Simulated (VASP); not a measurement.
# Settings for BN: change of the density on joining parts

BN, F-43m (no. 216), 2 atoms in the cell. PBE, change of the density when parts are joined; PAW potentials N, B (PBE set). VASP 6.6.1.

Wanted: electrons moved within 0.01 per cell; change half way within 0.002 e/Å³.

Parts: the N atoms and the rest.

The series start from Cutoff ENCUT (eV): 500; k mesh: 10 × 10 × 10; PREC: Accurate. Each series keeps the choices made before it, and each single choice may use up half of a tolerance. Times cover all steps of a run.

## Cutoff ENCUT (eV)

| Cutoff ENCUT (eV) | Electrons moved (per cell) | Change half way, largest deviation (e/Å³) | Time (s) |
|---|---|---|---|
| 300 | 0.563 | 0.0064 | 7.8 |
| 400 | 0.561 | 0.0032 | 8.2 |
| 500 | 0.561 | 0.0034 | 7.4 |
| 700 (reference) | 0.561 | 0.0000 | 8.8 |

Chosen: 700; the next looser run is off by more than half of the tolerance, so convergence isn't shown beyond this value.

## k mesh

| k mesh | Electrons moved (per cell) | Change half way, largest deviation (e/Å³) | Time (s) |
|---|---|---|---|
| 5 × 5 × 5 | 0.569 | 0.0045 | 8.4 |
| 7 × 7 × 7 | 0.565 | 0.0021 | 8.2 |
| 10 × 10 × 10 | 0.561 | 0.0011 | 8.8 |
| 13 × 13 × 13 (reference) | 0.562 | 0.0000 | 11 |

Chosen: 13 × 13 × 13; the next looser run is off by more than half of the tolerance, so convergence isn't shown beyond this value.

## PREC

| PREC | Electrons moved (per cell) | Change half way, largest deviation (e/Å³) | Time (s) |
|---|---|---|---|
| Accurate | 0.562 | 0.0000 | 11 |
| Normal | 0.562 | 0.0000 | 9.3 |
| Single | 0.562 | 0.0000 | 9.1 |

Chosen: Accurate; no other choice that stays within half of the tolerance saves 30 % of the time.

The chosen settings are those of the reference run.

Values of the reference run: Change half way: 0.4098, -0.05365, -0.00317 e/Å³.

## The input

INCAR.step1:
```
SYSTEM = BN
  PREC = Accurate
  ENCUT = 700
  EDIFF = 1E-6
  ISMEAR = 0
  SIGMA = 0.02
  LASPH = .True.
  LREAL = .False.
  ALGO = Normal
  NELM = 120
  LWAVE = .False.
  LCHARG = .True.
  NBANDS = 11
  KPAR = 2
  GGA = PE
```

INCAR.step2, as INCAR.step1 but for:
```
- SIGMA = 0.02
- NBANDS = 11
+ SIGMA = 0.05
```

KPOINTS:
```
Automatic mesh
0
Gamma
  13 13 13
  0 0 0
```

POSCAR.step1:
```
BN
1.0
    0.0000000000      1.8130010000      1.8130010000
    1.8130010000      0.0000000000      1.8130010000
    1.8130010000      1.8130010000      0.0000000000
N B
1 1
Direct
    0.2500000000      0.2500000000      0.2500000000
    0.0000000000      0.0000000000      0.0000000000
```

POSCAR.step2:
```
N
1.0
    0.0000000000      1.8130010000      1.8130010000
    1.8130010000      0.0000000000      1.8130010000
    1.8130010000      1.8130010000      0.0000000000
N
1
Direct
    0.2500000000      0.2500000000      0.2500000000
```

POSCAR.step3:
```
B
1.0
    0.0000000000      1.8130010000      1.8130010000
    1.8130010000      0.0000000000      1.8130010000
    1.8130010000      1.8130010000      0.0000000000
B
1
Direct
    0.0000000000      0.0000000000      0.0000000000
```

Commands (each step's output is kept before the next begins):
```
cat potpaw_PBE.64/N/POTCAR potpaw_PBE.64/B/POTCAR > POTCAR
cp INCAR.step1 INCAR
cp POSCAR.step1 POSCAR
mpirun -np 2 vasp_std > vasp.out
cat potpaw_PBE.64/N/POTCAR > POTCAR
rm WAVECAR CHGCAR CHG
cp INCAR.step2 INCAR
cp POSCAR.step2 POSCAR
mpirun -np 2 vasp_std > vasp.out
cat potpaw_PBE.64/B/POTCAR > POTCAR
rm WAVECAR CHGCAR CHG
cp POSCAR.step3 POSCAR
mpirun -np 2 vasp_std > vasp.out
```

Limits: the parts are computed at the places that they have in the crystal, without relaxing.

The chosen input took VASP 6.6.1 11 s on 2 cores (Intel Xeon Platinum 8488C (Sapphire Rapids)), a shared host.

## An input that fails: ENCUT = 300 for the parts alone (steps 2 and 3), whose density grids then differ from the whole's

It ends without the result that was asked for.

Changes against the starting input:
```
(steps 2 and 3)
- ENCUT = 500
+ ENCUT = 300
```
